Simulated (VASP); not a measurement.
**SiS2: cell size against the level of theory**

Aim: relax SiS2 at several levels and hold each cell against experiment. The levels: PBE, LDA and r2SCAN. LASPH is on for some levels and off for others; the table marks which. The start is a cell from a database of measured crystal structures.

Method: PBE; plane waves and PAW (Si, S), in the first sound run; inputs show where later runs differ, in VASP 6.6.1.

This is a report of a sequence of runs, with most program output left out.

### Step 1. Starting point

Before any relaxation, the start is as follows. The structure is orthorhombic, space group Ibam (No. 72). Conventional cell: a = 5.564 Å, b = 9.545 Å, c = 5.552 Å, α = 90.00°, β = 90.00°, γ = 90.00°. Nearest to Si lie 4 S at 2.13 Å. Nearest to S lie 2 Si at 2.13 Å. Farther neighbours and most contacts between anions are not listed.

Structure file:

```xyz
6
Lattice="-2.7820 4.7725 2.7760 2.7820 -4.7725 2.7760 2.7820 4.7725 -2.7760" Properties=species:S:1:pos:R:3 pbc="T T T"
Si    0.0000    0.0000    4.1640
Si    0.0000    0.0000    1.3880
S     1.1618    1.1282    0.0000
S     1.6202    3.6443    2.7760
S     1.6202    5.9007    0.0000
S     1.1618   -1.1282    2.7760
```

### Step 2. Relaxation with PBE

The start need not lie at this functional's minimum. ISIF = 3 frees volume, shape and positions, and EDIFFG sets the threshold on forces and stress at which the search stops. PBE, the usual starting point, adds the gradient of the density.

File INCAR:

```
SYSTEM = SiS2
PREC = Accurate
ENCUT = 520
EDIFF = 1E-06
NELM = 100
ISMEAR = -1
SIGMA = 0.05
LREAL = .FALSE.
ALGO = Normal
GGA = PE
NBANDS = 22
LORBIT = 11
LWAVE = .FALSE.
LCHARG = .FALSE.
KPAR = 2
IBRION = 2
NSW = 60
ISIF = 3
EDIFFG = -0.01
```

File POSCAR:

```
SiS2
1.0
   -2.7820000000      4.7725000000      2.7760000000
    2.7820000000     -4.7725000000      2.7760000000
    2.7820000000      4.7725000000     -2.7760000000
Si S
2 4
Direct
    0.7500000000      0.7500000000      0.0000000000
    0.2500000000      0.2500000000      0.0000000000
    0.1182000000      0.2088000000      0.3270000000
    0.8818000000      0.7912000000      0.6730000000
    0.6182000000      0.2912000000      0.9094000000
    0.3818000000      0.7088000000      0.0906000000
```

File KPOINTS:

```
Automatic mesh
0
Gamma
7 7 7
0 0 0
```

Potentials, in the order of the species: Si and S (PBE family, release 64).

On the command line:

```
$ mpirun -np 2 vasp_std
```

The job ended after 18 min (2 MPI ranks of Intel Xeon Platinum 8175M at 2.50GHz (Skylake/Cascade Lake), shared host; peak memory 0.85 GiB; 37 min of CPU time).

The gap is read on the k-mesh alone, so it is an upper bound where the band edges lie off the mesh. The bonds form chains, held to each other by dispersion, which PBE lacks, so the spacing between them is unreliable. After so large a change of volume the plane waves of the start cell no longer fit, so the final stress carries a basis-set error. The run keeps the 8 symmetry operations of its start, so it cannot find a distortion of lower symmetry.

The steps of the relaxation:

```csv
step,energy less that of the first step (eV),largest force (eV/Å),pressure (GPa),volume (Å³)
1,0.0000,0.2279,2.10,147.43
2,0.0016,0.6791,-1.62,154.42
3,-0.0242,0.2331,0.18,150.80
4,-0.0369,0.2191,0.18,152.31
5,-0.0676,0.1724,0.23,156.86
6,-0.1027,0.0550,0.50,166.13
7,-0.0969,0.3155,1.56,185.27
8,-0.1087,0.1871,1.18,177.38
9,-0.1158,0.1030,0.84,179.49
10,-0.1252,0.1436,-0.06,185.90
11,-0.1272,0.1195,-0.05,186.27
12,-0.1310,0.0487,-0.01,187.35
13,-0.1286,0.1056,0.08,189.54
14,-0.1317,0.0178,0.02,188.05
15,-0.1318,0.0163,0.01,188.13
16,-0.1319,0.0162,-0.02,188.39
17,-0.1321,0.0299,-0.09,188.89
18,-0.1321,0.0272,-0.08,188.90
19,-0.1322,0.0172,-0.05,188.95
20,-0.1323,0.0017,0.01,189.04
```

```
     cell as run  before   after   change
           a (Å)   6.182   6.867  +11.1 %
           b (Å)   6.182   6.867  +11.1 %
           c (Å)   6.182   6.867  +11.1 %
           α (°)  126.51  126.27   -0.2 %
           β (°)   78.94   74.90   -5.1 %
           γ (°)  126.64  131.99   +4.2 %
volume (Å³/atom)   24.57   31.51  +28.2 %
```

The atoms that moved most (Å, as changes of fractional coordinates times the final cell):

```
atom      dx      dy     dz  length
  S6  -0.142   0.138  0.000   0.198
  S3  -0.142  -0.138  0.000   0.198
  S5   0.142  -0.138  0.000   0.198
  S4   0.142   0.138  0.000   0.198
```

The relaxed structure:

```cif
data_structure
_symmetry_space_group_name_H-M 'P 1'
_symmetry_Int_Tables_number 1
_cell_length_a 6.8667
_cell_length_b 6.8667
_cell_length_c 6.8667
_cell_angle_alpha 126.268
_cell_angle_beta 74.899
_cell_angle_gamma 131.987
_cell_volume 189.04
loop_
_atom_site_label
_atom_site_type_symbol
_atom_site_fract_x
_atom_site_fract_y
_atom_site_fract_z
_atom_site_occupancy
Si1 Si 0.75000 0.75000 0.00000 1
Si2 Si 0.25000 0.25000 0.00000 1
S3 S 0.10558 0.18596 0.29154 1
S4 S 0.89442 0.81404 0.70846 1
S5 S 0.60558 0.31404 0.91962 1
S6 S 0.39442 0.68596 0.08038 1
```

This step gave:

- electrons: 32
- bands: 22
- irreducible k-points: 64
- symmetry operations: 8
- free energy (TOTEN): -31.42 eV
- Fermi energy: 1.322 eV
- pressure: 0.01463 GPa
- metallic: no
- valence top at k: -0.2857, 0.2857, 0.2857
- conduction bottom at k: -0.4286, -0.2857, 0.2857
- least direct gap at k: -0.4286, -0.4286, 0.4286
- SCF cycles over all ionic steps: 155
- gap on the k-mesh: 3.083 eV
- least direct gap on the k-mesh: 3.389 eV

It ends with a largest force of 0.002 eV/Å and a pressure of 0.01 GPa. The volume lies +28.2 % from that of the database's start. That is far more than a functional's usual error. The conventional cell has a = 6.206, b = 10.903 and c = 5.587 Å.

### Step 3. Relaxation with LDA

This step: LDA; plane waves and PAW (Si, S) (VASP 6.6.1).

LDA, the lowest rung, knows the local density alone.

INCAR, as its differences from that of step 2:

```diff
@@ -9,3 +9,3 @@
 ALGO = Normal
-GGA = PE
+GGA = CA
 NBANDS = 22
```

POSCAR is that of step 2.

KPOINTS is that of step 2.

On the command line:

```
$ mpirun -np 2 vasp_std
```

The job ended after 26 min (2 MPI ranks; peak memory 0.71 GiB; 52 min of CPU time).

The bonds form chains, held to each other by dispersion, which LDA lacks; its overbinding stands in for it by accident. The PAW data sets were made with PBE, though LDA sets exist; this is a small mismatch.

Relaxation path (22 of 32):

```csv
step,energy less that of the first step (eV),largest force (eV/Å),pressure (GPa),volume (Å³)
1,0.0000,0.0899,-0.60,147.43
2,-0.0060,0.2058,0.13,145.47
4,-0.0103,0.1476,0.08,144.56
5,-0.0140,0.0226,-0.27,143.27
7,-0.0288,0.0061,-0.07,138.94
8,-0.0229,0.0434,0.45,132.53
10,-0.0312,0.0213,0.13,136.51
11,-0.0313,0.0573,-0.21,136.75
13,-0.0318,0.0170,-0.04,136.58
14,-0.0325,0.0129,0.01,136.40
16,-0.0329,0.0217,-0.03,136.35
17,-0.0329,0.0308,-0.05,136.34
19,-0.0331,0.0270,0.10,136.18
20,-0.0332,0.0261,0.09,136.20
22,-0.0344,0.0212,0.04,136.42
23,-0.0355,0.0177,-0.01,136.68
25,-0.0361,0.0134,-0.04,137.03
26,-0.0360,0.0142,-0.01,136.87
28,-0.0361,0.0134,-0.03,137.00
29,-0.0360,0.0434,0.19,136.70
31,-0.0362,0.0138,0.05,136.88
32,-0.0363,0.0005,0.02,136.88
```

```csv
"conventional cell, symmetrised",before,after,change
a (Å),5.564,5.713,+2.7 %
b (Å),9.545,8.686,-9.0 %
c (Å),5.552,5.516,-0.6 %
volume (Å³/atom),24.57,22.81,-7.2 %
```

The atoms that moved most (Å, as changes of fractional coordinates times the final cell):

```csv
atom,dx,dy,dz,length
S4,0.000,-0.078,0.000,0.078
S3,0.000,0.078,0.000,0.078
S5,0.000,0.078,0.000,0.078
S6,0.000,-0.078,0.000,0.078
```

Final coordinates:

```xyz
6
Lattice="-2.8567 4.3430 2.7581 2.8567 -4.3430 2.7581 2.8567 4.3430 -2.7581" Properties=species:S:1:pos:R:3 pbc="T T T"
Si    0.0000    0.0000    4.1372
Si    0.0000    0.0000    1.3791
S     1.1934    1.1048    0.0000
S     1.6633    3.2382    2.7581
S     1.6633    5.4477    0.0000
S     1.1934   -1.1048    2.7581
```

Numbers from this step:

```yaml
free_energy_toten: -34.38 eV
fermi_energy: 3.707 eV
pressure: 0.01671 GPa
conduction_bottom_at_k: -0.4286, -0.4286, 0.4286
least_direct_gap_at_k: -0.4286, 0.4286, 0.4286
scf_cycles_over_all_ionic_steps: 204
gap_on_the_k_mesh: 2.513 eV
least_direct_gap_on_the_k_mesh: 2.708 eV
```

It ends at 22.81 Å³/atom, -7.2 % from the start, with 0.02 GPa left. The conventional cell has a = 5.713, b = 8.686 and c = 5.516 Å.

### Step 4. Relaxation with r2SCAN

This step: r2SCAN; plane waves and PAW (Si, S) (VASP 6.6.1).

r2SCAN adds the kinetic-energy density, costs more than a GGA and is run with LASPH.

INCAR, as its differences from that of step 3:

```diff
@@ -9,3 +9,4 @@
 ALGO = Normal
-GGA = CA
+METAGGA = R2SCAN
+LASPH = .TRUE.
 NBANDS = 22
```

POSCAR is that of step 3.

KPOINTS is that of step 3.

On the command line:

```
$ mpirun -np 2 vasp_std
```

Wall time 61 min (2 MPI ranks); peak memory 0.88 GiB.

The bonds form chains, held to each other by dispersion, which r2SCAN holds only at short range, so the spacing between them may come out too wide. The PAW data sets were made with PBE, which is usual practice but a small mismatch for other functionals.

Relaxation path:

```
step  energy less that of the first step (eV)  largest force (eV/Å)  pressure (GPa)  volume (Å³)
   1                                   0.0000                0.0452            0.27       147.43
   2                                  -0.0041                0.1044            0.10       148.31
   3                                  -0.0065                0.2058           -0.16       149.80
   4                                  -0.0085                0.1613            0.00       150.09
   5                                  -0.0112                0.0263            0.51       150.98
   6                                  -0.0141                0.0252            0.41       151.95
   7                                  -0.0194                0.0191            0.13       154.89
   8                                  -0.0166                0.0203           -0.34       160.89
   9                                  -0.0204                0.0143           -0.03       156.96
  10                                  -0.0204                0.0143           -0.02       156.84
  11                                  -0.0205                0.0138            0.00       157.08
  12                                  -0.0208                0.0202            0.07       157.82
  13                                  -0.0208                0.0263           -0.09       158.44
  14                                  -0.0208                0.0094           -0.01       158.13
```

```csv
"conventional cell, symmetrised",before,after,change
a (Å),5.564,5.756,+3.4 %
b (Å),9.545,9.919,+3.9 %
c (Å),5.552,5.539,-0.2 %
volume (Å³/atom),24.57,26.35,+7.3 %
```

The atoms that moved most (Å, as changes of fractional coordinates times the final cell):

```csv
atom,dx,dy,dz,length
S3,-0.042,-0.040,0.000,0.058
S6,-0.042,0.040,0.000,0.058
S5,0.042,-0.040,0.000,0.058
S4,0.042,0.040,0.000,0.058
```

The relaxed structure:

```cif
data_structure
_symmetry_space_group_name_H-M 'P 1'
_symmetry_Int_Tables_number 1
_cell_length_a 6.3680
_cell_length_b 6.3680
_cell_length_c 6.3680
_cell_angle_alpha 126.266
_cell_angle_beta 77.690
_cell_angle_gamma 128.438
_cell_volume 158.13
loop_
_atom_site_label
_atom_site_type_symbol
_atom_site_fract_x
_atom_site_fract_y
_atom_site_fract_z
_atom_site_occupancy
Si1 Si 0.75000 0.75000 0.00000 1
Si2 Si 0.25000 0.25000 0.00000 1
S3 S 0.11420 0.20143 0.31563 1
S4 S 0.88580 0.79857 0.68437 1
S5 S 0.61420 0.29857 0.91278 1
S6 S 0.38580 0.70143 0.08722 1
```

It ends at 26.35 Å³/atom, +7.3 % from the start, with -0.01 GPa left. The conventional cell has a = 5.756, b = 9.919 and c = 5.539 Å.

### Step 5. The cells as a table

This step: relaxed cells at several levels; plane waves and PAW (VASP 6.6.1).

No new run; the numbers come from the runs before.

Lengths are those of the conventional cell; cost is the wall time of each run, as given at its step, times its ranks, without the set-up around it; LASPH differs between rows, which moves results and costs too. Results by level, by row:

| level | volume (Å³/atom) | change from the start (%) | a (Å) | b (Å) | c (Å) | cost (core minutes) | LASPH |
| --- | --- | --- | --- | --- | --- | --- | --- |
| PBE | 31.51 | 28.2 | 6.206 | 10.9 | 5.587 | 37 | off |
| LDA | 22.81 | -7.2 | 5.713 | 8.686 | 5.516 | 52.8 | off |
| r2SCAN | 26.35 | 7.3 | 5.756 | 9.919 | 5.539 | 122 | on |

### Step 6. Results

```json
{
 "volume, PBE": "31.51 Å³/atom",
 "volume, LDA": "22.81 Å³/atom",
 "volume, r2SCAN": "26.35 Å³/atom"
}
```

In words: For SiS2 the levels give volumes between 22.81 Å³/atom (LDA) and 31.51 Å³/atom (PBE), a spread of 38.1 %, while the cost of the finished runs spans a factor of 3.3. Against the volume of the start, a cell from experiment, LDA comes nearest (-7.2 %) and PBE lies farthest (+28.2 %); thermal expansion is in that cell alone. The costs hold the number of ionic steps as well as the price of the functional. Against the listed lengths the levels give a from +2.7 % to +11.5 %, b from -9.0 % to +14.2 % and c from -0.6 % to +0.6 %. The bonds form chains, so levels without dispersion can't be trusted for the spacing between them. Within 0.02 Å all end in space group Ibam; the runs can't lower the symmetry of the start. LASPH is on for some levels and off for others, so differences between them are not the functional's alone. Each is a single relaxation on the plane waves of the start cell, so larger changes of volume carry a basis-set error that was not tested here. Zero-point and thermal expansion are not included.

[Lines on the potential files, build, host, timing and source positions are cut from VASP's logs without a mark.]

[Logs are printed without paths, hosts, clocks, repeated set-up lines and the standing remarks that a program may print on its own settings, such as how far it seeks lower states.]

[Hosts, paths, dates, database ids (printed as entryN), source tags and the programs' standing remarks are cut or masked in the printed files.]

[A measured line is paired with the nearest computed mode of its activity, which favours agreement.]

[In band tables of VASP the shares of atoms and orbitals are scaled to a sum of 1 inside the atoms' spheres.]
